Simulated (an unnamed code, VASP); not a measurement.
# LiCl (60-degree jump of the V_K centre in LiCl): VASP beside the unnamed code, part 3 of 3

One calculation is typed for both programs; each brings its own data sets. How far apart do they land? The unnamed-code run is a path of several images between two structures; VASP solves one of them, and the two are compared there.

VASP 6.6.1 and the unnamed code.

So far. Step 6 (VASP: single point, PBE0 form with 10 % exact exchange …): The run ends at a pressure of -2.53 GPa, with forces up to 0.020 eV/Å.

In doubt: the hybrid run may have settled on a false gap or state (unnamed code), so the values of those runs are not to be relied on.

**9. VASP: single point, PBE0 form with 10 % exact exchange, pair 3**

Level of this step: PBE0 form with an exact-exchange share of 0.1, spin-polarised from a ferromagnetic start; plane waves and PAW (Li_sv, Cl) (VASP).

The same cell, functional, mesh and smearing now go to VASP, with its own data sets.

The run reads the wave functions of an earlier VASP run, which isn't shown here.

Contents of INCAR:

```
SYSTEM = LiCl
PREC = Accurate
ENCUT = 650
EDIFF = 1E-06
NELM = 100
ISMEAR = -1
SIGMA = 0.01
LREAL = Auto
ALGO = Normal
LHFCALC = .TRUE.
AEXX = 0.1
GGA = PE
LASPH = .TRUE.
NELECT = 159
NBANDS = 101
ISPIN = 2
MAGMOM = 0 0 0 0 0 0 0 0 0 0 0 0 0 0 0 0 0.04 0.06 0.05 0.06 0.06 0.05 0.05 0.05 0.05 0.05 0.07 0.05 0.06 0.05 0.05 0.06
PRECFOCK = Fast
LORBIT = 11
LWAVE = .FALSE.
LCHARG = .FALSE.
ISIF = 2
NUPDOWN = 1
```

Contents of POSCAR:

```
LiCl
1.0
   -5.1502570244      5.1502570244      5.1502570244
    5.1502570244     -5.1502570244      5.1502570244
    5.1502570244      5.1502570244     -5.1502570244
Li Cl
16 16
Direct
    0.0003626033      0.0007297694      0.0003254207
    0.0012985760      0.2499465549      0.7487593302
    0.9998603953      0.4995721549      0.4998232103
    0.9988401550      0.7499813081      0.2512525091
    0.2502347929      0.0003209549      0.7501976079
    0.2486522505      0.2499465549      0.5014056556
    0.2495793887      0.4991633404      0.2495422061
    0.2512896917      0.7499813081      0.9988029724
    0.5005157000      0.0007297694      0.5004785174
    0.5014428382      0.2499466520      0.2486151650
    0.4998603929      0.4995721549      0.9998232127
    0.4988053971      0.7499117970      0.7512177512
    0.7502347905      0.0003209549      0.2501976103
    0.7487965128      0.2499465549      0.0012613934
    0.7497324855      0.4991633404      0.7496953029
    0.7512549338      0.7499117970      0.4987682144
    0.0000245619      0.9998548616      0.4999416510
    0.0001883401      0.2499465549      0.2498498607
    0.0001943592      0.5002401798      0.0001571766
    0.9998945684      0.7499466496      0.7501635320
    0.2499761651      0.9998037962      0.2499389824
    0.2498870433      0.2499465549      0.0001511575
    0.2501162551      0.5000382481      0.7500333443
    0.2502006199      0.7499465525      0.4998573834
    0.4999788336      0.9998548616      0.9999873793
    0.5002080455      0.2499465549      0.7498695661
    0.5001189237      0.5000893136      0.5000817411
    0.4998945660      0.7499465525      0.2501634373
    0.7499007296      0.9996529299      0.7498635469
    0.7499067487      0.2499465549      0.5001708629
    0.7500705269      0.5000382481      0.2500790725
    0.7502006175      0.7499465525      0.9998573858
```

Contents of KPOINTS:

```
Automatic mesh
0
Gamma
1 1 1
0 0 0
```

The projector-augmented-wave data sets are Li_sv and Cl (PBE family, release 64).

Run with:

```console
> export OMP_NUM_THREADS=3
> mpirun -np 1 vasp_gam
```

The log of the run:

```text
[... set-up lines as in an earlier step ...]
 entering main loop
       N       E                     dE             d eps       ncg     rms          rms(c)
DAV:   1    -0.128667222849E+03   -0.12867E+03   -0.30485E-01   424   0.219E+00    0.108E+00
DAV:   2    -0.128811866740E+03   -0.14464E+00   -0.57557E-02   544   0.725E-01    0.667E-01
DAV:   3    -0.128822050192E+03   -0.10183E-01   -0.14898E-02   536   0.330E-01    0.373E-01
DAV:   4    -0.128820833230E+03    0.12170E-02   -0.38730E-03   552   0.129E-01    0.222E-01
[...]
DAV:   9    -0.128820323868E+03   -0.12669E-05   -0.23771E-05   480   0.757E-03    0.171E-02
DAV:  10    -0.128820324111E+03   -0.24301E-06   -0.10762E-05   440   0.767E-03    0.939E-03
DAV:  11    -0.128820323968E+03    0.14251E-06   -0.40631E-06   432   0.580E-03
   1 F= -.12882032E+03 E0= -.12882032E+03  d E =-.238269E-11  mag=     1.0000
```

From OUTCAR (step 9):

```text
  Total       -8.1659921     -9.5498349     -8.1476679     -0.0091670     -0.0088034     -2.9572758
  in kB      -23.9426841    -28.0001105    -23.8889576     -0.0268777     -0.0258114     -8.6707309
  external PRESSURE =     -25.2772507 kB  Pullay stress =       0.0000000 kB

 POSITION                                       TOTAL-FORCE (eV/Angst)
 -----------------------------------------------------------------------------------
      0.00357     -0.00021      0.00395        -0.008616      0.001502     -0.008184
      5.13690      2.57570     -2.56233         0.007232      0.000569     -0.007536
     -0.00240      5.15083      5.14825         0.005224      0.000785      0.005699
      0.01233      2.57570      7.71287        -0.008434      0.000472      0.007732
      2.57659      5.15083     -2.57328        -0.006543      0.000784     -0.006015
      2.58903      2.57570     -0.01446        -0.009075      0.000605      0.008466
      2.57063     -0.00022      2.57101         0.008060      0.001789      0.008550
      7.71248      2.57570      0.01271         0.007542      0.000496     -0.007850
      0.00357      5.15162      0.00395        -0.009054     -0.000838     -0.008718
     -0.01484      2.57570      2.58942         0.008145      0.000528     -0.008691
      5.14786      5.15083     -0.00201         0.005226      0.000789      0.005695
      5.16223      2.57570      2.56225        -0.008233      0.000731      0.008021
     -2.57367      5.15083      2.57697        -0.006541      0.000788     -0.006019
     -2.56271      2.57570      5.13729        -0.008061      0.000566      0.007695
[...]
-----------------------------------------------------------------------------------
    total drift:                                0.011376     -0.013340      0.003429

  FREE ENERGIE OF THE ION-ELECTRON SYSTEM (eV)
  ---------------------------------------------------
  free  energy   TOTEN  =      -128.8203239683 eV

  energy  without entropy=     -128.8203239683  energy(sigma->0) =     -128.82032397

 magnetization (x)
# of ion       s       p       d       tot
------------------------------------------
    1       -0.000   0.000   0.000  -0.000
    2       -0.000   0.000   0.000  -0.000
    3       -0.000   0.000   0.000  -0.000
    4       -0.000   0.000   0.000  -0.000
    5       -0.000   0.000   0.000  -0.000
    6       -0.000   0.000   0.000  -0.000
    7       -0.000   0.000   0.000  -0.000
    8       -0.000   0.000   0.000  -0.000
    9       -0.000   0.000   0.000  -0.000
   10       -0.000   0.000   0.000  -0.000
   11       -0.000   0.000   0.000  -0.000
   12       -0.000   0.000   0.000  -0.000
   13       -0.000   0.000   0.000  -0.000
[...]
--------------------------------------------------
tot          0.016   0.798   0.000   0.814

[... 2 parts as in an earlier step ...]

[... 1 further part left out ...]
[key lines of the parts left out:]
E-fermi :   0.1760
```

The run ends at a pressure of -2.53 GPa, with forces up to 0.015 eV/Å.

**10. Side by side**

The largest component of a force difference here is 3 meV/Å. Moments aren't recorded for both runs of this pair, so they may hold unlike magnetic states. The cell carries a charge of +1 e against a uniform background, so its pressure also hangs on how the neutralising background is counted, and in a defect's cell a gap may be the spacing between its levels.

**11. What came out**

```
r.m.s. force difference (single point, PBE0 form with 10 % exact exchange, pair 1) : 1.7 meV/Å
r.m.s. force difference (single point, PBE0 form with 10 % exact exchange, pair 2) : 1.4 meV/Å
r.m.s. force difference (single point, PBE0 form with 10 % exact exchange, pair 3) : 1.7 meV/Å
```

What this shows: The r.m.s. force difference is 1.7 meV/Å (single point, PBE0 form with 10 % exact exchange, pair 3), within the 12 meV/Å picked in this series as the mark of a large difference. How closely two codes agree says nothing of how well the functional describes the real material.

[Lines on the potential files, build, host, timing and source positions are cut from VASP's logs without a mark.]

[Logs are printed without paths, hosts, clocks, repeated set-up lines and the standing remarks that a program may print on its own settings, such as how far it seeks lower states.]

[Hosts, paths, dates, database ids (printed as entryN), source tags and the programs' standing remarks are cut or masked in the printed files.]

[VASP runs that did not converge can be left out without a line of their own.]
